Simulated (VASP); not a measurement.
# NiPt (P4/mmm) in VASP: further runs, part 2 of 2

VASP 6.6.1. The steps go on from the part before.

## 4. Single point, PBEsol, collinear spin, ferromagnetic start

INCAR reads:

```
  PREC = Accurate
  ENCUT = 520
  EDIFF = 1E-6
  ISMEAR = -1
  SIGMA = 0.05
  LREAL = F
  LASPH = T
  NELM = 150
  ALGO = Normal
  ISIF = 2
  LWAVE = F
  LCHARG = T
  ISPIN = 2
  MAGMOM = 0.55 0.25
  LORBIT = 11
  NUPDOWN = 0.7
  LMAXMIX = 4
  GGA = PS
  LELF = T
  LVHAR = T
  NBANDS = 21
```

KPOINTS reads:

```
regular mesh
0
Gamma
  12 12 9
```

POSCAR reads:

```
NiPt
1.0
    2.7099397900      0.0000000000      0.0000000000
    0.0000000000      2.7099397900      0.0000000000
    0.0000000000      0.0000000000      3.5783200000
Ni Pt
1 1
Direct
    0.5000000000      0.5000000000      0.5000000000
    0.0000000000      0.0000000000      0.0000000000
```

Potentials or basis: VASP PAW PBE potentials, release 64 (Ni, Pt).

The run is started by

```console
> cat potpaw_PBE.64/Ni/POTCAR potpaw_PBE.64/Pt/POTCAR > POTCAR
> mpirun -np 1 vasp_std > vasp.out
```

OUTCAR:

```text
PREC = Accurate
   ENCUT = 520
   EDIFF = 1E-6
   ISMEAR = -1
   LREAL = F
   LASPH = T
   NELM = 150
   ISIF = 2
   ISPIN = 2
   LORBIT = 11
   NUPDOWN = 0.7
   GGA = PS

 ion  position               nearest neighbor table
   1  0.500  0.500  0.500-   2 2.62   2 2.62   2 2.62   2 2.62   2 2.62   2 2.62   2 2.62   2 2.62

   2  0.000  0.000  0.000-   1 2.62   1 2.62   1 2.62   1 2.62   1 2.62   1 2.62   1 2.62   1 2.62

  LATTYP: Found a simple tetragonal cell.
 ALAT       =     2.7099397900
 C/A-ratio  =     1.3204426213

  Lattice vectors:

 A1 = (   2.7099397900,   0.0000000000,   0.0000000000)
 A2 = (   0.0000000000,   2.7099397900,   0.0000000000)
 A3 = (   0.0000000000,   0.0000000000,   3.5783200000)

Analysis of symmetry for initial positions (statically):
=====================================================================
 Subroutine PRICEL returns:
 Original cell was already a primitive cell.

 Routine SETGRP: Setting up the symmetry group for a
 simple tetragonal supercell.

 Subroutine GETGRP returns: Found 16 space group operations
 (whereof 16 operations were pure point group operations)
 out of a pool of 16 trial point group operations.

The static configuration has the point symmetry D_4h.

Analysis of symmetry for dynamics (positions and initial velocities):
=====================================================================
 Subroutine PRICEL returns:
 Original cell was already a primitive cell.

 Routine SETGRP: Setting up the symmetry group for a
 simple tetragonal supercell.

 Subroutine GETGRP returns: Found 16 space group operations
 (whereof 16 operations were pure point group operations)
 out of a pool of 16 trial point group operations.

The dynamic configuration has the point symmetry D_4h.

Analysis of structural, dynamic, and magnetic symmetry:
=====================================================================
 Subroutine PRICEL returns:
[... 150 lines left out ...]
  ext. energy  EPLUGINS =         0.00000000
  ---------------------------------------------------
  free energy    TOTEN  =       -13.27098986 eV

  energy without entropy =      -13.24013830  energy(sigma->0) =      -13.25556408

 E-fermi :  10.0938     XC(G=0): -13.4643

 val. band max:       10.0928456209   @ k =   0.2500   0.2500   0.2222
 cond. band min:      10.0487932859   @ k =   0.4167   0.3333   0.0000
 fundamental gap:     -0.0440523351
 Fermi energy:        10.0480982576

 spin component 1

 k-point     1 :       0.0000    0.0000    0.0000
  band No.  band energies     occupation
      1       0.3722      1.00000
      2       4.0055      1.00000
      3       4.0810      1.00000
      4       7.0831      1.00000
      5       7.0831      1.00000
      6       8.0371      1.00000
[... 565 lines left out ...]
     20      32.1501      0.00000
     21      34.2995      0.00000

 [... further k-points ...]

 spin component 2

 k-point     1 :       0.0000    0.0000    0.0000
  band No.  band energies     occupation
      1       0.3897      1.00000
      2       4.1364      1.00000
      3       4.1914      1.00000
      4       7.4252      1.00000
      5       7.4252      1.00000
      6       8.3860      1.00000
[... 565 lines left out ...]
     20      32.2388      0.00000
     21      34.3643      0.00000

 [... further k-points ...]

------------------------ aborting loop because EDIFF is reached ----------------------------------------

  FORCE on cell =-STRESS in cart. coord.  units (eV):
  Direction    XX          YY          ZZ          XY          YZ          ZX
  --------------------------------------------------------------------------------------
  -------------------------------------------------------------------------------------
  Total       -1.1787559     -1.1787559     -0.9082241      0.0000000      0.0000000     -0.0000000
  in kB      -71.8680757    -71.8680757    -55.3739022      0.0000000      0.0000000     -0.0000000
  external PRESSURE =     -66.3700179 kB  Pullay stress =       0.0000000 kB

 VOLUME and BASIS-vectors are now :
 -----------------------------------------------------------------------------
  energy-cutoff  :      520.00
  volume of cell :       26.28
      direct lattice vectors                 reciprocal lattice vectors
     2.709939790  0.000000000  0.000000000     0.369011889  0.000000000  0.000000000
     0.000000000  2.709939790  0.000000000     0.000000000  0.369011889  0.000000000
     0.000000000  0.000000000  3.578320000     0.000000000  0.000000000  0.279460753

 POSITION                                       TOTAL-FORCE (eV/Angst)
 -----------------------------------------------------------------------------------
      1.35497      1.35497      1.78916         0.000000      0.000000      0.000000
      0.00000      0.00000      0.00000         0.000000      0.000000      0.000000
 -----------------------------------------------------------------------------------
    total drift:                               -0.000000      0.000000      0.000000

  FREE ENERGIE OF THE ION-ELECTRON SYSTEM (eV)
  ---------------------------------------------------
  free  energy   TOTEN  =       -13.2709898614 eV

  energy  without entropy=      -13.2401383019  energy(sigma->0) =      -13.25556408

 total charge

# of ion       s       p       d       tot
------------------------------------------
    1        0.437   0.465   8.322   9.224
    2        0.694   0.638   8.031   9.363
--------------------------------------------------
tot          1.131   1.103  16.353  18.587

 magnetization (x)

# of ion       s       p       d       tot
------------------------------------------
    1       -0.003  -0.007   0.493   0.484
    2       -0.004  -0.017   0.243   0.222
--------------------------------------------------
tot         -0.007  -0.023   0.736   0.705
```

Wall time 52 s (1 thread of AMD EPYC 9R45 (Zen 5), shared host); peak memory 0.2 GiB.

Results:

```
Free energy                                           : -13.2710 eV
Pressure                                              : -6.6 GPa
Net moment                                            : 0.70 μB per cell
Site moments                                          : Ni +0.48; Pt +0.22 μB
Valence electrons inside the program's atomic spheres : Ni 9.22; Pt 9.36
```

Caveat: the cell stands under tension; the PAW data sets were made with another functional, which shifts forces and pressure a little; spin-orbit coupling is left out, which moves the levels of the heavy elements; the total moment is fixed, so each spin has its own Fermi level.

## 5. The runs side by side

```csv
spin,fixed moment (μB),pressure (GPa),moment (μB)
"collinear, zero start",0.0,-7.4,0.00
"collinear, ferromagnetic start",0.4,-7.1,0.40
"collinear, ferromagnetic start",0.7,-6.6,0.70
```

Alike in all rows: task single point; level PBEsol; potentials or basis VASP PAW PBE potentials, release 64 (Ni, Pt); cell as given; k mesh 12 × 12 × 9; cutoff (eV) 520; smearing fermi-dirac 0.05 eV.

Caveats: the cell stands under tension; the PAW data sets were made with another functional, which shifts forces and pressure a little; spin-orbit coupling is left out, which moves the levels of the heavy elements; the total moment is fixed, so each spin has its own Fermi level.

Absolute energies hang on the potentials; compare differences alone.
